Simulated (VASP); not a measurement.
# CaC2 (Immm) in VASP: a series of runs

The runs below take CaC2 through single point, relaxation of the atoms, with PBEsol.

All numbers are computed with VASP 6.6.1; they aren't measurements. Logs are shortened: lines on timing, memory, paths and dates and some standing lists are left out, and cuts for length are marked.

## 1. The cell of the first run

Symmetry: Immm, No. 71, orthorhombic system. Conventional cell: a = 3.712 Å, b = 4.846 Å, c = 5.261 Å, α = 90.00°, β = 90.00°, γ = 90.00°. Ca (site symmetry mmm) has 8 C at 2.58 to 2.70 Å within 3.4 Å. Within 1.7 Å of C (site symmetry m2m) lie 1 C at 1.26 Å.

## 2. Single point, PBEsol (strain xx of -0.005, then relaxed in part)

INCAR reads:

```
SYSTEM = CaC2
PREC = Accurate ; ENCUT = 520
EDIFF = 1E-6 ; ISMEAR = 0
SIGMA = 0.01 ; LREAL = .False.
LASPH = .True. ; NELM = 80
ALGO = Normal ; ISIF = 2
LWAVE = .False. ; LCHARG = .False.
GGA = PS ; NBANDS = 16
```

KPOINTS reads:

```
regular mesh
0
Gamma
  6 6 6
  0 0 0
```

POSCAR reads:

```
CaC2
1.0
   -1.8561900627      2.4227851140      2.6305738660
    1.8561900627     -2.4227851140      2.6305738660
    1.8561900627      2.4227851140     -2.6305738660
Ca C
1 2
Direct
    0.0000000000      0.0000000000      0.0000000000
    0.3704145785      0.5000000000      0.8704145785
    0.6295854215      0.5000000000      0.1295854215
```

Potentials or basis: VASP PAW PBE potentials, release 64 (Ca_sv, C).

Run with:

```sh
$ cat potpaw_PBE.64/Ca_sv/POTCAR potpaw_PBE.64/C/POTCAR > POTCAR
$ mpirun -np 1 vasp_std > vasp.out
```

OUTCAR:

```text
SYSTEM = CaC2
   PREC = Accurate
   ENCUT = 520
   EDIFF = 1E-6
   ISMEAR = 0
   LREAL = .False.
   LASPH = .True.
   NELM = 80
   ISIF = 2
   GGA = PS

 ion  position               nearest neighbor table
   1  0.000  0.000  0.000-   2 2.58   3 2.58   2 2.58   3 2.58
   2  0.370  0.500  0.870-   3 1.26   1 2.58   1 2.58
   3  0.630  0.500  0.130-   2 1.26   1 2.58   1 2.58

  LATTYP: Found a body centered orthorhombic cell.
 ALAT       =     3.7123801254
 B/A-ratio  =     1.3052462475
 C/A-ratio  =     1.4171899305

  Lattice vectors:

 A1 = (  -1.8561900627,   2.4227851140,   2.6305738660)
 A2 = (   1.8561900627,  -2.4227851140,   2.6305738660)
 A3 = (   1.8561900627,   2.4227851140,  -2.6305738660)

Analysis of symmetry for initial positions (statically):
=====================================================================
 Subroutine PRICEL returns:
 Original cell was already a primitive cell.

 Routine SETGRP: Setting up the symmetry group for a
 body centered orthorhombic supercell.

 Subroutine GETGRP returns: Found  8 space group operations
 (whereof  8 operations were pure point group operations)
 out of a pool of  8 trial point group operations.

The static configuration has the point symmetry D_2h.

Analysis of symmetry for dynamics (positions and initial velocities):
=====================================================================
 Subroutine PRICEL returns:
 Original cell was already a primitive cell.

 Routine SETGRP: Setting up the symmetry group for a
 body centered orthorhombic supercell.

 Subroutine GETGRP returns: Found  8 space group operations
 (whereof  8 operations were pure point group operations)
 out of a pool of  8 trial point group operations.

The dynamic configuration has the point symmetry D_2h.

 Subroutine INISYM returns: Found  8 space group operations
 (whereof  8 operations are pure point group operations),
 and found     1 'primitive' translations

----------------------------------------------------------------------------------------

                                     Primitive cell

  volume of cell :      47.3203

  direct lattice vectors                    reciprocal lattice vectors
    -1.856190063  2.422785114  2.630573866     0.000000000  0.206374060  0.190072595
     1.856190063 -2.422785114  2.630573866     0.269368967  0.000000000  0.190072595
     1.856190063  2.422785114 -2.630573866     0.269368967  0.206374060  0.000000000

  length of vectors
     4.029298713  4.029298713  4.029298713     0.280567004  0.329677466  0.339337432

  position of ions in fractional coordinates (direct lattice)
     0.000000000  0.000000000  0.000000000
     0.370414578  0.500000000  0.870414578
     0.629585422  0.500000000  0.129585422

  ion indices of the primitive-cell ions
   primitive index   ion index
                 1           1
                 2           2
                 3           3

----------------------------------------------------------------------------------------

 KPOINTS: regular mesh

Automatic generation of k-mesh.
 Grid dimensions read from file:
 generate k-points for:    6    6    6

 Generating k-lattice:

  Cartesian coordinates                     Fractional coordinates (reciprocal lattice)
     0.000000000  0.034395677  0.031678766     0.166666667  0.000000000 -0.000000000
     0.044894828  0.000000000  0.031678766     0.000000000  0.166666667 -0.000000000
     0.044894828  0.034395677  0.000000000     0.000000000  0.000000000  0.166666667

  Length of vectors
     0.046761167  0.054946244  0.056556239

  Shift w.r.t. Gamma in fractional coordinates (k-lattice)
     0.000000000  0.000000000  0.000000000

 Subroutine IBZKPT returns following result:
 ===========================================

 Found     46 irreducible k-points:

 Following reciprocal coordinates:
            Coordinates               Weight
  0.000000  0.000000  0.000000      1.000000
  0.166667  0.000000 -0.000000      4.000000
  0.333333 -0.000000  0.000000      4.000000
  0.500000  0.000000 -0.000000      2.000000
  0.000000  0.166667 -0.000000      4.000000
  0.166667  0.166667 -0.000000      8.000000
[... 16 lines left out ...]
 -0.166667  0.166667  0.166667      2.000000
  0.166667  0.333333  0.166667      4.000000
 [... further k-points ...]
   k-points           NKPTS =     46   k-points in BZ     NKDIM =     46   number of bands    NBANDS=     16
   number of dos      NEDOS =    301   number of ions     NIONS =      3
   total plane-waves  NPLWV =  27000
   dimension x,y,z NGX =    30 NGY =   30 NGZ =   30
   dimension x,y,z NGXF=    60 NGYF=   60 NGZF=   60
   ions per type =               1   2
   NGX,Y,Z   is equivalent  to a cutoff of  12.38, 12.38, 12.38 a.u.
   NGXF,Y,Z  is equivalent  to a cutoff of  24.76, 24.76, 24.76 a.u.
 SYSTEM =  CaC2
   PREC   = accura    normal or accurate (medium, high low for compatibility)
   ISTART =      0    job   : 0-new  1-cont  2-samecut
   ICHARG =      2    charge: 1-file 2-atom 10-const
   ISPIN  =      1    spin polarized calculation?
   LNONCOLLINEAR =      F non collinear calculations
   LSORBIT =      F    spin-orbit coupling
   LASPH  =      T    aspherical Exc in radial PAW
   ENCUT  =  520.0 eV  38.22 Ry    6.18 a.u.   7.49  7.49  7.49*2*pi/ulx,y,z
   NELM   =     80;   NELMIN=  2; NELMDL= -5     # of ELM steps
   EDIFF  = 0.1E-05   stopping-criterion for ELM
   LREAL  =      F    real-space projection
   EDIFFG = 0.1E-04   stopping-criterion for IOM
   NSW    =      0    number of steps for IOM
   IBRION =     -1    ionic relax: 0-MD 1-quasi-New 2-CG
   NFREE  =      0    steps in history (QN), initial steepest desc. (CG)
   ISIF   =      2    stress and relaxation
   ISYM   =      2    0-nonsym 1-usesym 2-fastsym
   POTIM  = 0.5000    time-step for ionic-motion
   TEBEG  =    0.0;   TEEND  =   0.0 temperature during run
   PSTRESS=    0.0 pullay stress
   NELECT =      18.0000    total number of electrons
   NUPDOWN=      -1.0000    fix difference up-down
   EMIN   =  10.00;   EMAX   =-10.00  energy-range for DOS
   EFERMI =   0.00;   METHOD = LEGACY
   ISMEAR =     0;   SIGMA  =   0.01  broadening in eV -4-tet -1-fermi 0-gaus
   EFERMI_NEDOS =   21; number of points for ismear=-14 and -15
   IALGO  =     38    algorithm
   IMIX   =      4    mixing-type and parameters
     AMIX     =   0.40;   BMIX     =  1.00
     AMIX_MAG =   1.60;   BMIX_MAG =  1.00
  volume/ion in A,a.u.               =      15.77       106.44
  Fermi-wavevector in a.u.,A,eV,Ry     =   1.186178  2.241551 19.143633  1.407017
  Thomas-Fermi vector in A             =   2.322356
   LORBIT       =      0    0 simple, 1 ext, 2 COOP (PROOUT), +10 PAW based schemes
   GGA     = PS    functional components
   LHFCALC =     F    Hartree Fock is set to
   AEXX    =    0.0000 exact exchange contribution
   IVDW    =     0    specifies the selected vdW correction
   LEPSILON=     F    determine dielectric tensor
   LRPA    =     F    only Hartree local field effects (RPA)
 non-spin polarized calculation
 Gauss-broadening in eV      SIGMA  =   0.01
  energy-cutoff  :      520.00
  volume of cell :       47.32
 maximum number of plane-waves:      1291
 NGX is ok and might be reduce to    30
   NGX = 15   NGY = 15   NGZ = 15

 number of electron      17.9999998 magnetization

 Free energy of the ion-electron system (eV)
  ---------------------------------------------------
  ext. energy  EPLUGINS =         0.00000000
  ---------------------------------------------------
  free energy    TOTEN  =       -21.17839320 eV

  energy without entropy =      -21.17839320  energy(sigma->0) =      -21.17839320

 E-fermi :   1.0459     XC(G=0):  -9.6263

 val. band max:        0.9834991005   @ k =   0.3333  -0.1667   0.1667
 cond. band min:       3.1802821788   @ k =   0.0000   0.0000   0.0000
 fundamental gap:      2.1967830783
 Fermi energy:         1.0458826733

 k-point     1 :       0.0000    0.0000    0.0000
  band No.  band energies     occupation
      1     -37.1907      2.00000
      2     -18.3019      2.00000
      3     -18.2956      2.00000
      4     -18.1700      2.00000
      5     -11.3718      2.00000
      6      -1.2971      2.00000
[... 8 lines left out ...]
     15      10.2703      0.00000
     16      11.3927      0.00000

 k-point     2 :       0.1667    0.0000   -0.0000
  band No.  band energies     occupation
      1     -37.1886      2.00000
      2     -18.3414      2.00000
      3     -18.2954      2.00000
      4     -18.1746      2.00000
      5     -11.2632      2.00000
      6      -2.2513      2.00000
[... 8 lines left out ...]
     15       9.8421      0.00000
     16      10.8645      0.00000

 k-point     3 :       0.3333   -0.0000    0.0000
  band No.  band energies     occupation
      1     -37.1843      2.00000
      2     -18.4243      2.00000
      3     -18.2888      2.00000
      4     -18.1839      2.00000
      5     -11.0384      2.00000
      6      -3.0744      2.00000
[... 8 lines left out ...]
     15       9.2354      0.00000
     16      10.0812      0.00000

 k-point     4 :       0.5000    0.0000   -0.0000
  band No.  band energies     occupation
      1     -37.1822      2.00000
      2     -18.4647      2.00000
      3     -18.2854      2.00000
      4     -18.1885      2.00000
      5     -10.9213      2.00000
      6      -3.4015      2.00000
[... 8 lines left out ...]
     15       8.9481      0.00000
     16       9.6609      0.00000

 k-point     5 :       0.0000    0.1667   -0.0000
  band No.  band energies     occupation
      1     -37.1860      2.00000
      2     -18.3170      2.00000
      3     -18.3066      2.00000
      4     -18.2151      2.00000
      5     -11.2342      2.00000
      6      -1.5871      2.00000
[... 8 lines left out ...]
     15      10.5102      0.00000
     16      10.7963      0.00000

 k-point     6 :       0.1667    0.1667   -0.0000
  band No.  band energies     occupation
      1     -37.1828      2.00000
      2     -18.3791      2.00000
      3     -18.3052      2.00000
      4     -18.2191      2.00000
      5     -11.0702      2.00000
      6      -2.4233      2.00000
[... 8 lines left out ...]
     15       9.6338      0.00000
     16      10.4664      0.00000

 k-point     7 :       0.3333    0.1667    0.0000
  band No.  band energies     occupation
      1     -37.1796      2.00000
      2     -18.4352      2.00000
      3     -18.3001      2.00000
      4     -18.2281      2.00000
      5     -10.9245      2.00000
      6      -3.0182      2.00000
[... 8 lines left out ...]
     15       9.4174      0.00000
     16      10.2298      0.00000

 k-point     8 :       0.5000    0.1667   -0.0000
  band No.  band energies     occupation
      1     -37.1796      2.00000
      2     -18.4327      2.00000
      3     -18.2987      2.00000
      4     -18.2287      2.00000
      5     -10.9489      2.00000
      6      -3.1149      2.00000
[... 8 lines left out ...]
     15       9.2260      0.00000
     16       9.6965      0.00000

 k-point     9 :      -0.3333    0.1667   -0.0000
  band No.  band energies     occupation
      1     -37.1827      2.00000
      2     -18.3737      2.00000
      3     -18.3028      2.00000
      4     -18.2203      2.00000
      5     -11.1167      2.00000
      6      -2.7670      2.00000
[... 8 lines left out ...]
     15       9.6578      0.00000
     16       9.8837      0.00000
[... 172 lines left out ...]
 k-point    19 :       0.3333    0.5000    0.0000
  band No.  band energies     occupation
      1     -37.1717      2.00000
      2     -18.3849      2.00000
      3     -18.3401      2.00000
      4     -18.3018      2.00000
      5     -10.9705      2.00000
      6      -2.4080      2.00000
[... 8 lines left out ...]
     15       9.9408      0.00000
     16      10.1319      0.00000

 k-point    20 :       0.5000    0.5000   -0.0000
  band No.  band energies     occupation
      1     -37.1717      2.00000
      2     -18.3911      2.00000
      3     -18.3351      2.00000
      4     -18.2946      2.00000
      5     -11.0225      2.00000
      6      -2.4376      2.00000
[... 8 lines left out ...]
     15      10.3453      0.00000
     16      10.6141      0.00000

 k-point    21 :       0.1667    0.1667    0.1667
  band No.  band energies     occupation
      1     -37.1753      2.00000
      2     -18.3922      2.00000
      3     -18.3080      2.00000
      4     -18.2973      2.00000
      5     -10.9385      2.00000
      6      -2.5777      2.00000
[... 8 lines left out ...]
     15       9.6680      0.00000
     16       9.8115      0.00000

 k-point    22 :       0.3333    0.1667    0.1667
  band No.  band energies     occupation
      1     -37.1742      2.00000
      2     -18.4013      2.00000
      3     -18.3118      2.00000
      4     -18.3083      2.00000
      5     -10.8771      2.00000
      6      -2.6581      2.00000
[... 8 lines left out ...]
     15       9.8584      0.00000
     16      10.4013      0.00000

 k-point    23 :      -0.1667    0.1667    0.1667
  band No.  band energies     occupation
      1     -37.1786      2.00000
      2     -18.3120      2.00000
      3     -18.3095      2.00000
      4     -18.3040      2.00000
      5     -11.1171      2.00000
      6      -1.9538      2.00000
[... 8 lines left out ...]
     15      10.4246      0.00000
     16      10.8800      0.00000

 k-point    24 :       0.1667    0.3333    0.1667
  band No.  band energies     occupation
      1     -37.1716      2.00000
      2     -18.3946      2.00000
      3     -18.3298      2.00000
      4     -18.3224      2.00000
      5     -10.8496      2.00000
      6      -2.3387      2.00000
[... 8 lines left out ...]
     15       9.9173      0.00000
     16      10.3937      0.00000

 [... further k-points ...]
[... 5 lines left out ...]
  --------------------------------------------------------------------------------------
  -------------------------------------------------------------------------------------
  Total        0.2401859      0.3168936      0.0973864      0.0000000      0.0000000      0.0000000
  in kB        8.1322416     10.7294177      3.2973184      0.0000000      0.0000000      0.0000000
  external PRESSURE =       7.3863259 kB  Pullay stress =       0.0000000 kB

 VOLUME and BASIS-vectors are now :
 -----------------------------------------------------------------------------
  energy-cutoff  :      520.00
  volume of cell :       47.32
      direct lattice vectors                 reciprocal lattice vectors
    -1.856190063  2.422785114  2.630573866     0.000000000  0.206374060  0.190072595
     1.856190063 -2.422785114  2.630573866     0.269368967  0.000000000  0.190072595
     1.856190063  2.422785114 -2.630573866     0.269368967  0.206374060  0.000000000

 POSITION                                       TOTAL-FORCE (eV/Angst)
 -----------------------------------------------------------------------------------
      0.00000      0.00000      0.00000         0.000000     -0.000000      0.000000
      1.85619      1.79487      0.00000         0.000000     -0.131743     -0.000000
     -0.00000      0.62792      2.63057         0.000000      0.131743      0.000000
 -----------------------------------------------------------------------------------
    total drift:                               -0.000000     -0.000000     -0.000000

  FREE ENERGIE OF THE ION-ELECTRON SYSTEM (eV)
  ---------------------------------------------------
  free  energy   TOTEN  =       -21.1783932031 eV

  energy  without entropy=      -21.1783932031  energy(sigma->0) =      -21.17839320
```

Wall time 29 s (1 thread of AMD EPYC 7R43 (Zen 3), shared host); peak memory 0.15 GiB.

Results:

```
Free energy            : -21.1784 eV
Pressure               : 0.7 GPa
Largest force          : 0.132 eV/Å
Band gap on the k mesh : 2.20 eV (least direct gap 2.42 eV)
```

Forces in eV/Å, atoms in the order of the input:
```
Ca   0.000  0.000  0.000
C    0.000 -0.132  0.000
C    0.000  0.132  0.000
```

Levels at points of the mesh, in eV from the valence-band top:
```
           k point  band 7  band 8  band 9  band 10  band 11  band 12
(0.00, 0.00, 0.00)   -2.21   -0.48   -0.22     2.20     3.59     5.72
(0.50, 0.00, 0.00)   -1.68   -0.97   -0.17     4.82     5.47     6.34
(0.00, 0.50, 0.00)   -2.89   -1.30   -0.74     4.34     6.36     6.82
(0.50, 0.50, 0.00)   -1.41   -1.12   -0.75     2.49     3.85     7.27
(0.50, 0.50, 0.50)   -2.20   -1.08   -0.82     4.39     4.94     6.82
```

Caveat: the cell differs from its parent crystal (strain xx of -0.005, then relaxed in part); the PAW data sets were made with another functional, which shifts forces and pressure a little.

## 3. Relaxation of the atoms, PBEsol (strain xx of -0.005)

INCAR reads:

```
SYSTEM = CaC2
  ALGO = Normal
  EDIFF = 1E-7
  EDIFFG = -0.002
  ENCUT = 520
  GGA = PS
  IBRION = 2
  ISIF = 2
  ISMEAR = 0
  LASPH = .TRUE.
  LCHARG = .FALSE.
  LREAL = .FALSE.
  LWAVE = .FALSE.
  NELM = 80
  NSW = 50
  PREC = Accurate
  SIGMA = 0.01
```

KPOINTS reads:

```
k-points
0
G
  6 6 6
  0 0 0
```

POSCAR reads:

```
CaC2
1.0
   -1.8561900627      2.4227851140      2.6305738660
    1.8561900627     -2.4227851140      2.6305738660
    1.8561900627      2.4227851140     -2.6305738660
Ca C
1 2
Direct
    0.0000000000      0.0000000000      0.0000000000
    0.3703811193      0.5000000000      0.8703811193
    0.6296188807      0.5000000000      0.1296188807
```

Potentials or basis: VASP PAW PBE potentials, release 64 (Ca_sv, C).

Run with:

```sh
$ cat potpaw_PBE.64/Ca_sv/POTCAR potpaw_PBE.64/C/POTCAR > POTCAR
$ mpirun -np 1 vasp_std > vasp.out
```

Wall time 65 s (1 thread of AMD EPYC 7R43 (Zen 3), shared host); peak memory 0.15 GiB.

The run converged. Its results:

- Free energy: -21.1785 eV
- Energy gained by relaxing: 0.0 meV/atom
- Ionic steps: 3
- Pressure after relaxing: 0.6 GPa
- Band gap on the k mesh: 2.19 eV (least direct gap 2.41 eV)

Stress tensor (GPa, compression positive):
```
0.83 0.00 0.00
0.00 0.55 0.00
0.00 0.00 0.32
```

Final structure:
```xyz
3
Lattice="-1.8562 2.4228 2.6306 1.8562 -2.4228 2.6306 1.8562 2.4228 -2.6306" Properties=species:S:1:pos:R:3 pbc="T T T"
Ca    0.0000    0.0000    0.0000
C     1.8562    1.7940    0.0000
C     0.0000    0.6288    2.6306
```

Levels at points of the mesh, in eV from the valence-band top:
| k point | band 5 | band 6 | band 7 | band 8 | band 9 | band 10 | band 11 | band 12 | band 13 |
| --- | --- | --- | --- | --- | --- | --- | --- | --- | --- |
| (0.00, 0.00, 0.00) | -12.35 | -2.28 | -2.21 | -0.48 | -0.22 | 2.19 | 3.59 | 5.72 | 6.04 |
| (0.50, 0.00, 0.00) | -11.90 | -4.39 | -1.68 | -0.97 | -0.17 | 4.81 | 5.47 | 6.33 | 7.01 |
| (0.00, 0.50, 0.00) | -11.79 | -3.39 | -2.89 | -1.30 | -0.74 | 4.33 | 6.36 | 6.81 | 7.18 |
| (0.50, 0.50, 0.00) | -12.00 | -3.43 | -1.41 | -1.11 | -0.75 | 2.49 | 3.84 | 7.27 | 7.28 |
| (0.50, 0.50, 0.50) | -11.99 | -3.42 | -2.20 | -1.09 | -0.82 | 4.39 | 4.93 | 6.81 | 7.53 |

Caveat: the cell differs from its parent crystal (strain xx of -0.005); the PAW data sets were made with another functional, which shifts forces and pressure a little. A k mesh can miss the band edges.
